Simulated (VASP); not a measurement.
# CaMg (P4/mmm) in VASP: single point with PBEsol

Aim: the single point of CaMg with PBEsol.

Everything below comes from runs of VASP 6.6.1. Logs are shortened: lines on timing, memory, paths and dates and some standing lists are left out, and cuts for length are marked.

### 1 The cell of the first run

The structure is tetragonal, space group P4/mmm (No. 123). Conventional cell: a = 3.789 Å, b = 3.789 Å, c = 3.534 Å, α = 90.00°, β = 90.00°, γ = 90.00°. Within 4.2 Å of Ca (site symmetry 4/mmm) lie 8 Mg at 3.21 Å and 6 Ca at 3.53 to 3.79 Å. Mg (site symmetry 4/mmm) has 8 Ca at 3.21 Å and 6 Mg at 3.53 to 3.79 Å within 4.2 Å.

### 2 Single point, PBEsol (25.37 Å³/atom)

INCAR

```
ALGO = Normal
EDIFF = 1E-7
ENCUT = 520
GGA = PS
ISIF = 2
ISMEAR = 0
LASPH = True
LCHARG = False
LREAL = False
LWAVE = False
NBANDS = 13
NELM = 60
PREC = Accurate
SIGMA = 0.15
```

KPOINTS

```
k-points
0
Gamma
  12 12 12
```

POSCAR

```
CaMg
1.0
    3.7890649839      0.0000000000      0.0000000000
    0.0000000000      3.7890649839      0.0000000000
    0.0000000000      0.0000000000      3.5344398170
Ca Mg
1 1
Direct
    0.0000000000      0.0000000000      0.0000000000
    0.5000000000      0.5000000000      0.5000000000
```

Potentials or basis: VASP PAW PBE potentials, release 64 (Ca_sv, Mg).

On the command line:

```
> cat potpaw_PBE.64/Ca_sv/POTCAR potpaw_PBE.64/Mg/POTCAR > POTCAR
> mpirun -np 1 vasp_std > vasp.out
```

OUTCAR:

```text
EDIFF = 1E-7
   ENCUT = 520
   GGA = PS
   ISIF = 2
   ISMEAR = 0
   LASPH = True
   LREAL = False
   NELM = 60
   PREC = Accurate

 ion  position               nearest neighbor table
   1  0.000  0.000  0.000-   2 3.21   2 3.21   2 3.21   2 3.21   2 3.21   2 3.21   2 3.21   2 3.21

   2  0.500  0.500  0.500-   1 3.21   1 3.21   1 3.21   1 3.21   1 3.21   1 3.21   1 3.21   1 3.21

  LATTYP: Found a simple tetragonal cell.
 ALAT       =     3.7890649839
 C/A-ratio  =     0.9328000000

  Lattice vectors:

 A1 = (   3.7890649839,   0.0000000000,   0.0000000000)
 A2 = (   0.0000000000,   3.7890649839,   0.0000000000)
 A3 = (   0.0000000000,   0.0000000000,   3.5344398170)

Analysis of symmetry for initial positions (statically):
=====================================================================
 Subroutine PRICEL returns:
 Original cell was already a primitive cell.

 Routine SETGRP: Setting up the symmetry group for a
 simple tetragonal supercell.

 Subroutine GETGRP returns: Found 16 space group operations
 (whereof 16 operations were pure point group operations)
 out of a pool of 16 trial point group operations.

The static configuration has the point symmetry D_4h.

Analysis of symmetry for dynamics (positions and initial velocities):
=====================================================================
 Subroutine PRICEL returns:
 Original cell was already a primitive cell.

 Routine SETGRP: Setting up the symmetry group for a
 simple tetragonal supercell.

 Subroutine GETGRP returns: Found 16 space group operations
 (whereof 16 operations were pure point group operations)
 out of a pool of 16 trial point group operations.

The dynamic configuration has the point symmetry D_4h.

 Subroutine INISYM returns: Found 16 space group operations
 (whereof 16 operations are pure point group operations),
 and found     1 'primitive' translations

----------------------------------------------------------------------------------------

                                     Primitive cell

  volume of cell :      50.7440

  direct lattice vectors                    reciprocal lattice vectors
     3.789064984  0.000000000  0.000000000     0.263917353  0.000000000  0.000000000
     0.000000000  3.789064984  0.000000000     0.000000000  0.263917353  0.000000000
     0.000000000  0.000000000  3.534439817     0.000000000  0.000000000  0.282930267

  length of vectors
     3.789064984  3.789064984  3.534439817     0.263917353  0.263917353  0.282930267

  position of ions in fractional coordinates (direct lattice)
     0.000000000  0.000000000  0.000000000
     0.500000000  0.500000000  0.500000000

  ion indices of the primitive-cell ions
   primitive index   ion index
                 1           1
                 2           2

----------------------------------------------------------------------------------------

 KPOINTS: k-points

Automatic generation of k-mesh.
 Grid dimensions read from file:
 generate k-points for:   12   12   12

 Generating k-lattice:

  Cartesian coordinates                     Fractional coordinates (reciprocal lattice)
     0.021993113  0.000000000  0.000000000     0.083333333  0.000000000  0.000000000
     0.000000000  0.021993113  0.000000000     0.000000000  0.083333333  0.000000000
     0.000000000  0.000000000  0.023577522     0.000000000  0.000000000  0.083333333

  Length of vectors
     0.021993113  0.021993113  0.023577522

  Shift w.r.t. Gamma in fractional coordinates (k-lattice)
     0.000000000  0.000000000  0.000000000

 Subroutine IBZKPT returns following result:
 ===========================================

 Found    196 irreducible k-points:

 Following reciprocal coordinates:
            Coordinates               Weight
  0.000000  0.000000  0.000000      1.000000
  0.083333  0.000000  0.000000      4.000000
  0.166667  0.000000  0.000000      4.000000
  0.250000  0.000000  0.000000      4.000000
  0.333333  0.000000  0.000000      4.000000
  0.416667  0.000000  0.000000      4.000000
[... 16 lines left out ...]
  0.333333  0.333333  0.000000      4.000000
  0.416667  0.333333  0.000000      8.000000
 [... further k-points ...]
   k-points           NKPTS =    196   k-points in BZ     NKDIM =    196   number of bands    NBANDS=     13
   number of dos      NEDOS =    301   number of ions     NIONS =      2
   total plane-waves  NPLWV =  21952
   dimension x,y,z NGX =    28 NGY =   28 NGZ =   28
   dimension x,y,z NGXF=    56 NGYF=   56 NGZF=   56
   ions per type =               1   1
   NGX,Y,Z   is equivalent  to a cutoff of  12.29, 12.29, 13.17 a.u.
   NGXF,Y,Z  is equivalent  to a cutoff of  24.57, 24.57, 26.34 a.u.
 SYSTEM =  unknown system
   PREC   = accura    normal or accurate (medium, high low for compatibility)
   ISTART =      0    job   : 0-new  1-cont  2-samecut
   ICHARG =      2    charge: 1-file 2-atom 10-const
   ISPIN  =      1    spin polarized calculation?
   LNONCOLLINEAR =      F non collinear calculations
   LSORBIT =      F    spin-orbit coupling
   LASPH  =      T    aspherical Exc in radial PAW
   ENCUT  =  520.0 eV  38.22 Ry    6.18 a.u.   7.05  7.05  6.57*2*pi/ulx,y,z
   NELM   =     60;   NELMIN=  2; NELMDL= -5     # of ELM steps
   EDIFF  = 0.1E-06   stopping-criterion for ELM
   LREAL  =      F    real-space projection
   EDIFFG = 0.1E-05   stopping-criterion for IOM
   NSW    =      0    number of steps for IOM
   IBRION =     -1    ionic relax: 0-MD 1-quasi-New 2-CG
   NFREE  =      0    steps in history (QN), initial steepest desc. (CG)
   ISIF   =      2    stress and relaxation
   ISYM   =      2    0-nonsym 1-usesym 2-fastsym
   POTIM  = 0.5000    time-step for ionic-motion
   TEBEG  =    0.0;   TEEND  =   0.0 temperature during run
   PSTRESS=    0.0 pullay stress
   NELECT =      12.0000    total number of electrons
   NUPDOWN=      -1.0000    fix difference up-down
   EMIN   =  10.00;   EMAX   =-10.00  energy-range for DOS
   EFERMI =   0.00;   METHOD = LEGACY
   ISMEAR =     0;   SIGMA  =   0.15  broadening in eV -4-tet -1-fermi 0-gaus
   EFERMI_NEDOS =   21; number of points for ismear=-14 and -15
   IALGO  =     38    algorithm
   IMIX   =      4    mixing-type and parameters
     AMIX     =   0.40;   BMIX     =  1.00
     AMIX_MAG =   1.60;   BMIX_MAG =  1.00
  volume/ion in A,a.u.               =      25.37       171.22
  Fermi-wavevector in a.u.,A,eV,Ry     =   1.012373  1.913107 13.944585  1.024898
  Thomas-Fermi vector in A             =   2.145478
   LORBIT       =      0    0 simple, 1 ext, 2 COOP (PROOUT), +10 PAW based schemes
   GGA     = PS    functional components
   LHFCALC =     F    Hartree Fock is set to
   AEXX    =    0.0000 exact exchange contribution
   IVDW    =     0    specifies the selected vdW correction
   LEPSILON=     F    determine dielectric tensor
   LRPA    =     F    only Hartree local field effects (RPA)
 non-spin polarized calculation
 Gauss-broadening in eV      SIGMA  =   0.15
  energy-cutoff  :      520.00
  volume of cell :       50.74
 maximum number of plane-waves:      1382
   NGX = 15   NGY = 15   NGZ = 13

 number of electron      12.0000002 magnetization

 Free energy of the ion-electron system (eV)
  ---------------------------------------------------
  ext. energy  EPLUGINS =         0.00000000
  ---------------------------------------------------
  free energy    TOTEN  =        -3.86108545 eV

  energy without entropy =       -3.84424257  energy(sigma->0) =       -3.85266401

 E-fermi :   3.0546     XC(G=0):  -8.9317

 val. band max:        3.0532755311   @ k =   0.5000   0.1667   0.4167
 cond. band min:       3.0577050421   @ k =   0.5000   0.3333   0.3333
 fundamental gap:      0.0044295111
 Fermi energy:         3.0546412695

 k-point     1 :       0.0000    0.0000    0.0000
  band No.  band energies     occupation
      1     -37.7309      2.00000
      2     -18.8049      2.00000
      3     -18.8049      2.00000
      4     -18.7780      2.00000
      5      -2.5915      2.00000
      6       3.8332      0.00000
      7       4.0036      0.00000
      8       7.2499      0.00000
      9       7.4704      0.00000
     10       7.4704      0.00000
     11       7.5974      0.00000
     12       7.5974      0.00000
     13       8.9708      0.00000

 k-point     2 :       0.0833    0.0000    0.0000
  band No.  band energies     occupation
      1     -37.7303      2.00000
      2     -18.8136      2.00000
      3     -18.8042      2.00000
      4     -18.7774      2.00000
      5      -2.5089      2.00000
      6       3.7400      0.00000
      7       4.0200      0.00000
      8       6.7919      0.00000
      9       7.3433      0.00000
     10       7.3969      0.00000
     11       7.6096      0.00000
     12       7.9779      0.00000
     13       9.2254      0.00000

 k-point     3 :       0.1667    0.0000    0.0000
  band No.  band energies     occupation
      1     -37.7288      2.00000
      2     -18.8372      2.00000
      3     -18.8021      2.00000
      4     -18.7755      2.00000
      5      -2.2643      2.00000
      6       3.3557      0.00453
      7       4.1320      0.00000
      8       6.3069      0.00000
      9       7.0188      0.00000
     10       7.2009      0.00000
     11       7.6432      0.00000
     12       8.6139      0.00000
     13       9.7687      0.00000
[... 305 lines left out ...]
 k-point    23 :       0.3333    0.3333    0.0000
  band No.  band energies     occupation
      1     -37.7187      2.00000
      2     -18.8898      2.00000
      3     -18.8865      2.00000
      4     -18.7631      2.00000
      5      -0.2814      2.00000
      6       2.5008      2.00000
      7       2.8898      1.87994
      8       4.8171      0.00000
      9       6.5906      0.00000
     10       6.8202      0.00000
     11       8.1595      0.00000
     12       8.5903      0.00000
     13      10.3309      0.00000

 k-point    24 :       0.4167    0.3333    0.0000
  band No.  band energies     occupation
      1     -37.7172      2.00000
      2     -18.9102      2.00000
      3     -18.8850      2.00000
      4     -18.7613      2.00000
      5       0.1983      2.00000
      6       1.9609      2.00000
      7       3.1323      0.46384
      8       4.4875      0.00000
      9       6.5105      0.00000
     10       6.8058      0.00000
     11       8.2163      0.00000
     12       8.6814      0.00000
     13      10.1174      0.00000

 [... further k-points ...]

------------------------ aborting loop because EDIFF is reached ----------------------------------------

  FORCE on cell =-STRESS in cart. coord.  units (eV):
  Direction    XX          YY          ZZ          XY          YZ          ZX
  --------------------------------------------------------------------------------------
  -------------------------------------------------------------------------------------
  Total        1.9113504      1.9113504      2.2763653      0.0000000     -0.0000000     -0.0000000
  in kB       60.3484604     60.3484604     71.8733433      0.0000000     -0.0000000     -0.0000000
  external PRESSURE =      64.1900880 kB  Pullay stress =       0.0000000 kB

 VOLUME and BASIS-vectors are now :
 -----------------------------------------------------------------------------
  energy-cutoff  :      520.00
  volume of cell :       50.74
      direct lattice vectors                 reciprocal lattice vectors
     3.789064984  0.000000000  0.000000000     0.263917353  0.000000000  0.000000000
     0.000000000  3.789064984  0.000000000     0.000000000  0.263917353  0.000000000
     0.000000000  0.000000000  3.534439817     0.000000000  0.000000000  0.282930267

 POSITION                                       TOTAL-FORCE (eV/Angst)
 -----------------------------------------------------------------------------------
      0.00000      0.00000      0.00000         0.000000      0.000000      0.000000
      1.89453      1.89453      1.76722         0.000000      0.000000      0.000000
 -----------------------------------------------------------------------------------
    total drift:                               -0.000000     -0.000000     -0.000000

  FREE ENERGIE OF THE ION-ELECTRON SYSTEM (eV)
  ---------------------------------------------------
  free  energy   TOTEN  =        -3.8610854472 eV

  energy  without entropy=       -3.8442425652  energy(sigma->0) =       -3.85266401
```

Wall time 51 s (1 thread of Intel Xeon Platinum 8488C (Sapphire Rapids), shared host); peak memory 0.27 GiB.

Results:

```yaml
Free_energy: -3.8611 eV
Pressure: 6.4 GPa
Band_gap_on_the_k_mesh: zero (bands 6 and 7 overlap by 1.35 eV)
```

Caveat: the cell stands under pressure; the PAW data sets were made with another functional, which shifts forces and pressure a little.
